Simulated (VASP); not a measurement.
# W4CO in VASP: a series of runs

Runs on W4CO. Level: r2SCAN. Tasks: single point.

All numbers are computed with VASP 6.6.1; they aren't measurements. Logs are shortened: lines on timing, memory, paths and dates and some standing lists are left out, and cuts for length are marked.

### Step 1. The cell of the first run

The cell holds a slab with vacuum, 6 atoms: a = 2.841 Å, b = 2.841 Å, c = 27.108 Å, α = 90.00°, β = 90.00°, γ = 120.00°.

### Step 2. Single point, r2SCAN

Input file POSCAR:

```
W4CO
1.0
    2.8405558793      0.0000000000      0.0000000000
   -1.4202779396      2.4599935523      0.0000000000
    0.0000000000      0.0000000000     27.1079124900
W C O
4 1 1
Direct
    0.6666666667      0.3333333333      0.3135615848
    0.3333333333      0.6666666667      0.3991197835
    0.0000000000      0.0000000000      0.4850489318
    0.6666666667      0.3333333333      0.5721371891
    0.6666666667      0.3333333333      0.6476107574
    0.6666666667      0.3333333333      0.6897655112
```

Input file INCAR.step1:

```
  PREC = Accurate
  ENCUT = 520
  ISMEAR = 0
  SIGMA = 0.1
  LREAL = F
  LASPH = T
  NELM = 80
  LDIPOL = T
  IDIPOL = 3
  DIPOL = 0.5 0.5 0.518
  NBANDS = 42
  GGA = PE
  ALGO = Normal
  EDIFF = 1E-4
  LWAVE = T
  LCHARG = F
```

Input file INCAR.step2:

```
  PREC = Accurate
  ENCUT = 520
  EDIFF = 1E-7
  ISMEAR = 0
  SIGMA = 0.1
  LREAL = F
  LASPH = T
  NELM = 80
  ALGO = Normal
  ISIF = 2
  LWAVE = F
  LCHARG = T
  LDIPOL = T
  IDIPOL = 3
  DIPOL = 0.5 0.5 0.518
  METAGGA = R2SCAN
  LMIXTAU = T
  LELF = T
  LVHAR = T
  LVACPOTAV = T
  NBANDS = 42
  ISTART = 1
```

Input file KPOINTS:

```
regular mesh
0
Gamma
  12 12 1
```

Potentials or basis: VASP PAW PBE potentials, release 64 (W_sv, C, O).

Launch:

```sh
$ cat potpaw_PBE.64/W_sv/POTCAR potpaw_PBE.64/C/POTCAR potpaw_PBE.64/O/POTCAR > POTCAR
$ cp INCAR.step1 INCAR
$ mpirun -np 1 vasp_std > vasp.out
$ cp INCAR.step2 INCAR
$ mpirun -np 1 vasp_std > vasp.out
```

OUTCAR:

```text
PREC = Accurate
   ENCUT = 520
   EDIFF = 1E-7
   ISMEAR = 0
   LREAL = F
   LASPH = T
   NELM = 80
   ISIF = 2
   METAGGA = R2SCAN
   ISTART = 1

 ion  position               nearest neighbor table
   1  0.667  0.333  0.314-   2 2.84   2 2.84   2 2.84
   2  0.333  0.667  0.399-   1 2.84   1 2.84   1 2.84   3 2.85   3 2.85   3 2.85
   3  0.000  0.000  0.485-   2 2.85   2 2.85   2 2.85   4 2.87   4 2.87   4 2.87
   4  0.667  0.333  0.572-   5 2.05   3 2.87   3 2.87   3 2.87
   5  0.667  0.333  0.648-   6 1.14   4 2.05
   6  0.667  0.333  0.690-   5 1.14

  LATTYP: Found a hexagonal cell.
 ALAT       =     2.8405558793
 C/A-ratio  =     9.5431717037

  Lattice vectors:

 A1 = (   2.8405558793,   0.0000000000,   0.0000000000)
 A2 = (  -1.4202779396,   2.4599935523,   0.0000000000)
 A3 = (   0.0000000000,   0.0000000000,  27.1079124900)

Analysis of symmetry for initial positions (statically):
=====================================================================
 Subroutine PRICEL returns:
 Original cell was already a primitive cell.

 Routine SETGRP: Setting up the symmetry group for a
 hexagonal supercell.

 Subroutine GETGRP returns: Found  6 space group operations
 (whereof  6 operations were pure point group operations)
 out of a pool of 24 trial point group operations.

The static configuration has the point symmetry C_3v.

Analysis of symmetry for dynamics (positions and initial velocities):
=====================================================================
 Subroutine PRICEL returns:
 Original cell was already a primitive cell.

 Routine SETGRP: Setting up the symmetry group for a
 hexagonal supercell.

 Subroutine GETGRP returns: Found  6 space group operations
 (whereof  6 operations were pure point group operations)
 out of a pool of 24 trial point group operations.

The dynamic configuration has the point symmetry C_3v.

 Subroutine INISYM returns: Found  6 space group operations
 (whereof  6 operations are pure point group operations),
 and found     1 'primitive' translations

----------------------------------------------------------------------------------------

                                     Primitive cell

  volume of cell :     189.4233

  direct lattice vectors                    reciprocal lattice vectors
[... 94 lines left out ...]
   NFREE  =      0    steps in history (QN), initial steepest desc. (CG)
   ISIF   =      2    stress and relaxation
   ISYM   =      2    0-nonsym 1-usesym 2-fastsym
   POTIM  = 0.5000    time-step for ionic-motion
   TEBEG  =    0.0;   TEEND  =   0.0 temperature during run
   PSTRESS=    0.0 pullay stress
   NELECT =      66.0000    total number of electrons
   NUPDOWN=      -1.0000    fix difference up-down
   EMIN   =  10.00;   EMAX   =-10.00  energy-range for DOS
   EFERMI =   0.00;   METHOD = LEGACY
   ISMEAR =     0;   SIGMA  =   0.10  broadening in eV -4-tet -1-fermi 0-gaus
   EFERMI_NEDOS =   21; number of points for ismear=-14 and -15
   IALGO  =     38    algorithm
   IMIX   =      4    mixing-type and parameters
     AMIX     =   0.40;   BMIX     =  1.00
     AMIX_MAG =   1.60;   BMIX_MAG =  1.00
  volume/ion in A,a.u.               =      31.57       213.05
  Fermi-wavevector in a.u.,A,eV,Ry     =   1.151980  2.176927 18.055726  1.327058
  Thomas-Fermi vector in A             =   2.288634
   LORBIT       =      0    0 simple, 1 ext, 2 COOP (PROOUT), +10 PAW based schemes
   METAGGA = R2SCAN    functional components
   LHFCALC =     F    Hartree Fock is set to
   AEXX    =    0.0000 exact exchange contribution
   IVDW    =     0    specifies the selected vdW correction
   LEPSILON=     F    determine dielectric tensor
   LRPA    =     F    only Hartree local field effects (RPA)
 non-spin polarized calculation
 Gauss-broadening in eV      SIGMA  =   0.10
  energy-cutoff  :      520.00
  volume of cell :      189.42
 maximum number of plane-waves:      5140
 NGX is ok and might be reduce to    24
   NGX = 11   NGY = 11   NGZ =101

 dipolmoment           0.000000      0.000000     -0.335229 electrons x Angstroem

 number of electron      66.0000000 magnetization

 dipolmoment           0.000000      0.000000      0.066405 electrons x Angstroem

 Free energy of the ion-electron system (eV)
  ---------------------------------------------------
  ext. energy  EPLUGINS =         0.00000000
  ---------------------------------------------------
  free energy    TOTEN  =      -218.73027558 eV

  energy without entropy =     -218.70323272  energy(sigma->0) =     -218.71675415

 E-fermi :   0.6471     XC(G=0):  -6.7148

 val. band max:        0.6156361437   @ k =   0.0833   0.0000   0.0000
 cond. band min:       0.6521807900   @ k =   0.1667   0.1667   0.0000
 fundamental gap:      0.0365446462
 Fermi energy:         0.6471327949

 k-point     1 :       0.0000    0.0000    0.0000
  band No.  band energies     occupation
      1     -75.0531      2.00000
      2     -75.0361      2.00000
      3     -74.9590      2.00000
      4     -74.8434      2.00000
      5     -39.0998      2.00000
      6     -38.9011      2.00000
[... 844 lines left out ...]
     41       5.1970      0.00000
     42       5.3397      0.00000

------------------------ aborting loop because EDIFF is reached ----------------------------------------

  FORCE on cell =-STRESS in cart. coord.  units (eV):
  Direction    XX          YY          ZZ          XY          YZ          ZX
  --------------------------------------------------------------------------------------
  -------------------------------------------------------------------------------------
  Total       -3.8600005     -3.8600005      1.6830508     -0.0000000      0.0000000      0.0000000
  in kB      -32.6486001    -32.6486001     14.2355557     -0.0000000      0.0000000      0.0000000
  external PRESSURE =     -17.0205482 kB  Pullay stress =       0.0000000 kB

 VOLUME and BASIS-vectors are now :
 -----------------------------------------------------------------------------
  energy-cutoff  :      520.00
  volume of cell :      189.42
      direct lattice vectors                 reciprocal lattice vectors
     2.840555879  0.000000000  0.000000000     0.352043770  0.203252565  0.000000000
    -1.420277940  2.459993552  0.000000000     0.000000000  0.406505130  0.000000000
     0.000000000  0.000000000 27.107912490     0.000000000  0.000000000  0.036889598

 POSITION                                       TOTAL-FORCE (eV/Angst)
 -----------------------------------------------------------------------------------
      1.42028      0.82000      8.50000         0.000000     -0.000000     -0.185856
     -0.00000      1.64000     10.81930        -0.000000      0.000000      0.144476
      0.00000      0.00000     13.14866        -0.000000     -0.000000      0.000502
      1.42028      0.82000     15.50944         0.000000     -0.000000      0.019702
      1.42028      0.82000     17.55538         0.000000     -0.000000     -0.963573
      1.42028      0.82000     18.69810        -0.000000      0.000000      0.984749
 -----------------------------------------------------------------------------------
    total drift:                               -0.000000      0.000000      0.004772

  FREE ENERGIE OF THE ION-ELECTRON SYSTEM (eV)
  ---------------------------------------------------
  free  energy   TOTEN  =      -218.7302755752 eV

  energy  without entropy=     -218.7032327167  energy(sigma->0) =     -218.71675415

 vacuum level on the upper side and lower side of the slab         7.346         5.626
```

Run time: 19 min. Hardware: 1 thread of Intel Xeon Platinum 8488C (Sapphire Rapids), shared host; peak memory 0.44 GiB.

What came out:

```
Free energy            : -218.7303 eV
Largest force          : 0.985 eV/Å
Band gap on the k mesh : zero (band 33 reaches 1.39 eV, above the bottom of band 34 at -0.19 eV)
```

Forces on the atoms (eV/Å):
```
W    0.000  0.000 -0.186
W    0.000  0.000  0.144
W    0.000  0.000  0.001
W    0.000  0.000  0.020
C    0.000  0.000 -0.964
O    0.000  0.000  0.985
```

Caveat: the PAW data sets were made with another functional, which shifts forces and pressure a little; spin-orbit coupling is left out, which moves the levels of the heavy elements.

### Step 3. Single point, r2SCAN

Input file POSCAR:

```
W4CO
1.0
    2.8405558793      0.0000000000      0.0000000000
   -1.4202779396      2.4599935523      0.0000000000
    0.0000000000      0.0000000000     27.1079124900
W C O
4 1 1
Direct
    0.6666666667      0.3333333333      0.3135615848
    0.3333333333      0.6666666667      0.3991197835
    0.0000000000      0.0000000000      0.4867697179
    0.6666666667      0.3333333333      0.5728838437
    0.0000000000      0.0000000000      0.6305190706
    0.0000000000      0.0000000000      0.6736991960
```

Input file INCAR.step1:

```
SYSTEM = W4CO
PREC = Accurate
ENCUT = 520
ISMEAR = 0
SIGMA = 0.1
LREAL = .False.
LASPH = .True.
NELM = 60
LDIPOL = .True.
IDIPOL = 3
DIPOL = 0.5 0.5 0.513
NBANDS = 42
GGA = PE
ALGO = Normal
EDIFF = 1E-4
LWAVE = .True.
LCHARG = .False.
```

Input file INCAR.step2:

```
SYSTEM = W4CO
PREC = Accurate
ENCUT = 520
EDIFF = 1E-7
ISMEAR = 0
SIGMA = 0.1
LREAL = .False.
LASPH = .True.
NELM = 60
ALGO = Normal
ISIF = 2
LWAVE = .False.
LCHARG = .True.
LDIPOL = .True.
IDIPOL = 3
DIPOL = 0.5 0.5 0.513
METAGGA = R2SCAN
LMIXTAU = .True.
LELF = .True.
LVHAR = .True.
LVACPOTAV = .True.
NBANDS = 42
ISTART = 1
```

Input file KPOINTS:

```
Automatic mesh
0
Gamma
  12 12 1
  0 0 0
```

Potentials or basis: VASP PAW PBE potentials, release 64 (W_sv, C, O).

Launch:

```sh
$ cat potpaw_PBE.64/W_sv/POTCAR potpaw_PBE.64/C/POTCAR potpaw_PBE.64/O/POTCAR > POTCAR
$ cp INCAR.step1 INCAR
$ mpirun -np 1 vasp_std > vasp.out
$ cp INCAR.step2 INCAR
$ mpirun -np 1 vasp_std > vasp.out
```

OUTCAR:

```text
SYSTEM = W4CO
   PREC = Accurate
   ENCUT = 520
   EDIFF = 1E-7
   ISMEAR = 0
   LREAL = .False.
   LASPH = .True.
   NELM = 60
   ISIF = 2
   METAGGA = R2SCAN
   ISTART = 1

 ion  position               nearest neighbor table
   1  0.667  0.333  0.314-   2 2.84   2 2.84   2 2.84
   2  0.333  0.667  0.399-   1 2.84   1 2.84   1 2.84   3 2.89   3 2.89   3 2.89
   3  0.000  0.000  0.487-   4 2.85   4 2.85   4 2.85   2 2.89   2 2.89   2 2.89
   4  0.667  0.333  0.573-   5 2.27   5 2.27   5 2.27   3 2.85   3 2.85   3 2.85
   5  0.000  0.000  0.631-   6 1.17   4 2.27   4 2.27   4 2.27
   6  0.000  0.000  0.674-   5 1.17

  LATTYP: Found a hexagonal cell.
 ALAT       =     2.8405558793
 C/A-ratio  =     9.5431717037

  Lattice vectors:

 A1 = (   2.8405558793,   0.0000000000,   0.0000000000)
 A2 = (  -1.4202779396,   2.4599935523,   0.0000000000)
 A3 = (   0.0000000000,   0.0000000000,  27.1079124900)

Analysis of symmetry for initial positions (statically):
=====================================================================
[... 183 lines left out ...]
 fundamental gap:      0.0125217693
 Fermi energy:         0.4983600551

 k-point     1 :       0.0000    0.0000    0.0000
  band No.  band energies     occupation
      1     -75.1930      2.00000
      2     -75.1641      2.00000
      3     -75.1258      2.00000
      4     -75.0964      2.00000
      5     -39.2607      2.00000
      6     -39.0180      2.00000
[... 844 lines left out ...]
     41       4.8563      0.00000
     42       5.3114      0.00000

------------------------ aborting loop because EDIFF is reached ----------------------------------------

  FORCE on cell =-STRESS in cart. coord.  units (eV):
  Direction    XX          YY          ZZ          XY          YZ          ZX
  --------------------------------------------------------------------------------------
  -------------------------------------------------------------------------------------
  Total       -4.8284152     -4.8284152      2.2730110     -0.0000000      0.0000000      0.0000000
  in kB      -40.8396311    -40.8396311     19.2255484     -0.0000000      0.0000000      0.0000000
  external PRESSURE =     -20.8179046 kB  Pullay stress =       0.0000000 kB

 VOLUME and BASIS-vectors are now :
 -----------------------------------------------------------------------------
  energy-cutoff  :      520.00
  volume of cell :      189.42
      direct lattice vectors                 reciprocal lattice vectors
     2.840555879  0.000000000  0.000000000     0.352043770  0.203252565  0.000000000
    -1.420277940  2.459993552  0.000000000     0.000000000  0.406505130  0.000000000
     0.000000000  0.000000000 27.107912490     0.000000000  0.000000000  0.036889598

 POSITION                                       TOTAL-FORCE (eV/Angst)
 -----------------------------------------------------------------------------------
      1.42028      0.82000      8.50000         0.000000     -0.000000     -0.446617
     -0.00000      1.64000     10.81930        -0.000000      0.000000      0.401566
      0.00000      0.00000     13.19531         0.000000     -0.000000     -0.006134
      1.42028      0.82000     15.52969        -0.000000      0.000000      0.003904
      0.00000      0.00000     17.09206         0.000000     -0.000000     -0.823910
      0.00000      0.00000     18.26258         0.000000     -0.000000      0.871191
 -----------------------------------------------------------------------------------
    total drift:                               -0.000000      0.000000      0.001865

  FREE ENERGIE OF THE ION-ELECTRON SYSTEM (eV)
  ---------------------------------------------------
  free  energy   TOTEN  =      -218.5650870541 eV

  energy  without entropy=     -218.5442212580  energy(sigma->0) =     -218.55465416

 vacuum level on the upper side and lower side of the slab         7.554         5.581
```

Run time: 23 min. Hardware: 1 thread of Intel Xeon Platinum 8488C (Sapphire Rapids), shared host; peak memory 0.42 GiB.

What came out:

- Free energy: -218.5651 eV
- Largest force: 0.871 eV/Å
- Band gap on the k mesh: zero (band 33 reaches 0.91 eV, above the bottom of band 34 at 0.12 eV)

Forces in eV/Å, atoms in the order of the input:
```
W    0.000  0.000 -0.447
W    0.000  0.000  0.402
W    0.000  0.000 -0.006
W    0.000  0.000  0.004
C    0.000  0.000 -0.824
O    0.000  0.000  0.871
```

Caveat: the PAW data sets were made with another functional, which shifts forces and pressure a little; spin-orbit coupling is left out, which moves the levels of the heavy elements.
